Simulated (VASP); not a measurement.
# Y3Ga (Pm-3m) in VASP: further runs, part 2 of 2

VASP 6.6.1.

### Step 4. Single point, r2SCAN

Input file POSCAR:

```
Y3Ga
1.0
    4.7570770000      0.0000000000      0.0000000000
    0.0000000000      4.7570770000      0.0000000000
    0.0000000000      0.0000000000      4.7570770000
Y Ga
3 1
Direct
    0.5000000000      0.0000000000      0.5000000000
    0.5000000000      0.5000000000      0.0000000000
    0.0000000000      0.5000000000      0.5000000000
    0.0000000000      0.0000000000      0.0000000000
```

Input file INCAR.step1:

```
SYSTEM = Y3Ga
  PREC = Accurate
  ENCUT = 520
  ISMEAR = -1
  SIGMA = 0.1
  LREAL = .False.
  LASPH = .True.
  NELM = 80
  NBANDS = 31
  GGA = PE
  ALGO = Normal
  EDIFF = 1E-4
  LWAVE = .True.
  LCHARG = .False.
```

Input file INCAR.step2:

```
SYSTEM = Y3Ga
  PREC = Accurate
  ENCUT = 520
  EDIFF = 1E-6
  ISMEAR = -1
  SIGMA = 0.1
  LREAL = .False.
  LASPH = .True.
  NELM = 80
  ALGO = Normal
  ISIF = 2
  LWAVE = .False.
  LCHARG = .True.
  METAGGA = R2SCAN
  LMIXTAU = .True.
  LELF = .True.
  LVHAR = .True.
  NBANDS = 31
  ISTART = 1
```

Input file KPOINTS:

```
regular mesh
0
Gamma
  5 5 5
  0 0 0
```

Potentials or basis: VASP PAW PBE potentials, release 64 (Y_sv, Ga_d).

Run with:

```
$ cat potpaw_PBE.64/Y_sv/POTCAR potpaw_PBE.64/Ga_d/POTCAR > POTCAR
$ cp INCAR.step1 INCAR
$ mpirun -np 1 vasp_std > vasp.out
$ cp INCAR.step2 INCAR
$ mpirun -np 1 vasp_std > vasp.out
```

OUTCAR:

```text
SYSTEM = Y3Ga
   PREC = Accurate
   ENCUT = 520
   EDIFF = 1E-6
   ISMEAR = -1
   LREAL = .False.
   LASPH = .True.
   NELM = 80
   ISIF = 2
   METAGGA = R2SCAN
   ISTART = 1

 ion  position               nearest neighbor table
   1  0.500  0.000  0.500-   2 3.36   3 3.36   4 3.36   2 3.36   4 3.36   2 3.36   3 3.36   2 3.36
                             3 3.36   4 3.36   4 3.36   3 3.36
   2  0.500  0.500  0.000-   1 3.36   3 3.36   4 3.36   1 3.36   3 3.36   1 3.36   4 3.36   1 3.36
                             3 3.36   4 3.36   3 3.36   4 3.36
   3  0.000  0.500  0.500-   1 3.36   2 3.36   4 3.36   2 3.36   4 3.36   1 3.36   4 3.36   4 3.36
                             1 3.36   2 3.36   2 3.36   1 3.36
   4  0.000  0.000  0.000-   1 3.36   2 3.36   3 3.36   1 3.36   3 3.36   2 3.36   3 3.36   3 3.36
                             1 3.36   2 3.36   1 3.36   2 3.36

  LATTYP: Found a simple cubic cell.
 ALAT       =     4.7570770000

  Lattice vectors:

 A1 = (   4.7570770000,   0.0000000000,   0.0000000000)
 A2 = (   0.0000000000,   4.7570770000,   0.0000000000)
 A3 = (   0.0000000000,   0.0000000000,   4.7570770000)

Analysis of symmetry for initial positions (statically):
=====================================================================
 Subroutine PRICEL returns:
 Original cell was already a primitive cell.

 Routine SETGRP: Setting up the symmetry group for a
 simple cubic supercell.

 Subroutine GETGRP returns: Found 48 space group operations
 (whereof 48 operations were pure point group operations)
 out of a pool of 48 trial point group operations.

The static configuration has the point symmetry O_h .

Analysis of symmetry for dynamics (positions and initial velocities):
=====================================================================
 Subroutine PRICEL returns:
 Original cell was already a primitive cell.

 Routine SETGRP: Setting up the symmetry group for a
 simple cubic supercell.

 Subroutine GETGRP returns: Found 48 space group operations
 (whereof 48 operations were pure point group operations)
 out of a pool of 48 trial point group operations.

The dynamic configuration has the point symmetry O_h .

 Subroutine INISYM returns: Found 48 space group operations
 (whereof 48 operations are pure point group operations),
 and found     1 'primitive' translations

----------------------------------------------------------------------------------------

                                     Primitive cell

  volume of cell :     107.6516

  direct lattice vectors                    reciprocal lattice vectors
     4.757077000  0.000000000  0.000000000     0.210213120  0.000000000  0.000000000
     0.000000000  4.757077000  0.000000000     0.000000000  0.210213120  0.000000000
     0.000000000  0.000000000  4.757077000     0.000000000  0.000000000  0.210213120

  length of vectors
     4.757077000  4.757077000  4.757077000     0.210213120  0.210213120  0.210213120

  position of ions in fractional coordinates (direct lattice)
     0.500000000  0.000000000  0.500000000
     0.500000000  0.500000000  0.000000000
     0.000000000  0.500000000  0.500000000
     0.000000000  0.000000000  0.000000000

[... 30 lines left out ...]

 Found     10 irreducible k-points:

 Following reciprocal coordinates:
            Coordinates               Weight
  0.000000  0.000000  0.000000      1.000000
  0.200000  0.000000  0.000000      6.000000
  0.400000  0.000000  0.000000      6.000000
  0.200000  0.200000  0.000000     12.000000
  0.400000  0.200000  0.000000     24.000000
  0.400000  0.400000  0.000000     12.000000
  0.200000  0.200000  0.200000      8.000000
  0.400000  0.200000  0.200000     24.000000
  0.400000  0.400000  0.200000     24.000000
  0.400000  0.400000  0.400000      8.000000
   k-points           NKPTS =     10   k-points in BZ     NKDIM =     10   number of bands    NBANDS=     31
   number of dos      NEDOS =    301   number of ions     NIONS =      4
   total plane-waves  NPLWV =  46656
   dimension x,y,z NGX =    36 NGY =   36 NGZ =   36
   dimension x,y,z NGXF=    72 NGYF=   72 NGZF=   72
   ions per type =               3   1
   NGX,Y,Z   is equivalent  to a cutoff of  12.58, 12.58, 12.58 a.u.
   NGXF,Y,Z  is equivalent  to a cutoff of  25.16, 25.16, 25.16 a.u.
 SYSTEM =  Y3Ga
   PREC   = accura    normal or accurate (medium, high low for compatibility)
   ISTART =      1    job   : 0-new  1-cont  2-samecut
   ICHARG =      0    charge: 1-file 2-atom 10-const
   ISPIN  =      1    spin polarized calculation?
   LNONCOLLINEAR =      F non collinear calculations
   LSORBIT =      F    spin-orbit coupling
   LASPH  =      T    aspherical Exc in radial PAW
   ENCUT  =  520.0 eV  38.22 Ry    6.18 a.u.   8.85  8.85  8.85*2*pi/ulx,y,z
   NELM   =     80;   NELMIN=  2; NELMDL=  0     # of ELM steps
   EDIFF  = 0.1E-05   stopping-criterion for ELM
   LREAL  =      F    real-space projection
   EDIFFG = 0.1E-04   stopping-criterion for IOM
   NSW    =      0    number of steps for IOM
   IBRION =     -1    ionic relax: 0-MD 1-quasi-New 2-CG
   NFREE  =      0    steps in history (QN), initial steepest desc. (CG)
   ISIF   =      2    stress and relaxation
   ISYM   =      2    0-nonsym 1-usesym 2-fastsym
   POTIM  = 0.5000    time-step for ionic-motion
   TEBEG  =    0.0;   TEEND  =   0.0 temperature during run
   PSTRESS=    0.0 pullay stress
   NELECT =      46.0000    total number of electrons
   NUPDOWN=      -1.0000    fix difference up-down
   EMIN   =  10.00;   EMAX   =-10.00  energy-range for DOS
   EFERMI =   0.00;   METHOD = LEGACY
   ISMEAR =    -1;   SIGMA  =   0.10  broadening in eV -4-tet -1-fermi 0-gaus
   EFERMI_NEDOS =   21; number of points for ismear=-14 and -15
   IALGO  =     38    algorithm
   IMIX   =      4    mixing-type and parameters
     AMIX     =   0.40;   BMIX     =  1.00
     AMIX_MAG =   1.60;   BMIX_MAG =  1.00
  volume/ion in A,a.u.               =      26.91       181.62
  Fermi-wavevector in a.u.,A,eV,Ry     =   1.233069  2.330162 20.687091  1.520458
  Thomas-Fermi vector in A             =   2.367814
   LORBIT       =      0    0 simple, 1 ext, 2 COOP (PROOUT), +10 PAW based schemes
   METAGGA = R2SCAN    functional components
   LHFCALC =     F    Hartree Fock is set to
   AEXX    =    0.0000 exact exchange contribution
   IVDW    =     0    specifies the selected vdW correction
   LEPSILON=     F    determine dielectric tensor
   LRPA    =     F    only Hartree local field effects (RPA)
 non-spin polarized calculation
  energy-cutoff  :      520.00
  volume of cell :      107.65
 maximum number of plane-waves:      2945
 NGX is ok and might be reduce to    36
   NGX = 17   NGY = 17   NGZ = 17

 number of electron      45.9999998 magnetization

 Free energy of the ion-electron system (eV)
  ---------------------------------------------------
  ext. energy  EPLUGINS =         0.00000000
  ---------------------------------------------------
  free energy    TOTEN  =       -73.36523754 eV

  energy without entropy =      -73.19190140  energy(sigma->0) =      -73.27856947

 E-fermi :   3.9795     XC(G=0): -10.7790

 val. band max:        3.9329481421   @ k =   0.2000   0.2000   0.0000
 cond. band min:       4.0168465365   @ k =   0.4000   0.4000   0.2000
 fundamental gap:      0.0838983944
 Fermi energy:         3.9794640447

 k-point     1 :       0.0000    0.0000    0.0000
  band No.  band energies     occupation
      1     -40.2988      2.00000
      2     -40.1481      2.00000
      3     -40.1481      2.00000
      4     -19.9581      2.00000
      5     -19.9581      2.00000
      6     -19.9581      2.00000
[... 329 lines left out ...]
     30       7.1307      0.00000
     31       7.1307      0.00000

------------------------ aborting loop because EDIFF is reached ----------------------------------------

  FORCE on cell =-STRESS in cart. coord.  units (eV):
  Direction    XX          YY          ZZ          XY          YZ          ZX
  --------------------------------------------------------------------------------------
  -------------------------------------------------------------------------------------
  Total       -0.3912472     -0.3912472     -0.3912472     -0.0000000      0.0000000      0.0000000
  in kB       -5.8229254     -5.8229254     -5.8229254     -0.0000000      0.0000000      0.0000000
  external PRESSURE =      -5.8229254 kB  Pullay stress =       0.0000000 kB

 VOLUME and BASIS-vectors are now :
 -----------------------------------------------------------------------------
  energy-cutoff  :      520.00
  volume of cell :      107.65
      direct lattice vectors                 reciprocal lattice vectors
     4.757077000  0.000000000  0.000000000     0.210213120  0.000000000  0.000000000
     0.000000000  4.757077000  0.000000000     0.000000000  0.210213120  0.000000000
     0.000000000  0.000000000  4.757077000     0.000000000  0.000000000  0.210213120

 POSITION                                       TOTAL-FORCE (eV/Angst)
 -----------------------------------------------------------------------------------
      2.37854      0.00000      2.37854         0.000000      0.000000      0.000000
      2.37854      2.37854      0.00000         0.000000      0.000000      0.000000
      0.00000      2.37854      2.37854         0.000000      0.000000      0.000000
      0.00000      0.00000      0.00000         0.000000      0.000000      0.000000
 -----------------------------------------------------------------------------------
    total drift:                                0.000000      0.000000      0.000000

  FREE ENERGIE OF THE ION-ELECTRON SYSTEM (eV)
  ---------------------------------------------------
  free  energy   TOTEN  =       -73.3652375369 eV

  energy  without entropy=      -73.1919013979  energy(sigma->0) =      -73.27856947
```

Wall time 2.5 min (1 thread of Intel Xeon Platinum 8375C at 2.90GHz (Ice Lake), shared host); peak memory 0.22 GiB.

Results:

- Free energy: -73.3652 eV
- Pressure: -0.6 GPa
- Band gap on the k mesh: none (metal or under the smearing width)

Levels at points of the mesh, in eV from the Fermi level:
```csv
k point,band 20,band 21,band 22,band 23,band 24,band 25,band 26,band 27
"(0.00, 0.00, 0.00)",-0.96,-0.96,-0.58,-0.58,-0.58,0.55,0.55,0.55
```

Caveat: the PAW data sets were made with another functional, which shifts forces and pressure a little.

### Step 5. Overview

```csv
level,potentials or basis,gap on the mesh (eV),pressure (GPa)
LDA,"VASP PAW LDA potentials, release 64 (Y_sv, Ga_d)",none,-4.8
BLYP,"VASP PAW PBE potentials, release 64 (Y_sv, Ga_d)",none,1.5
r2SCAN,"VASP PAW PBE potentials, release 64 (Y_sv, Ga_d)",none,-0.6
```

Alike in all rows: task single point; no spin polarisation; cell as given; k mesh 5 × 5 × 5; cutoff (eV) 520; smearing fermi-dirac 0.1 eV.

Caveats: the PAW data sets were made with another functional, which shifts forces and pressure a little (some runs).

Total energies depend on the potentials used, so only differences within one code and one set of settings carry meaning.
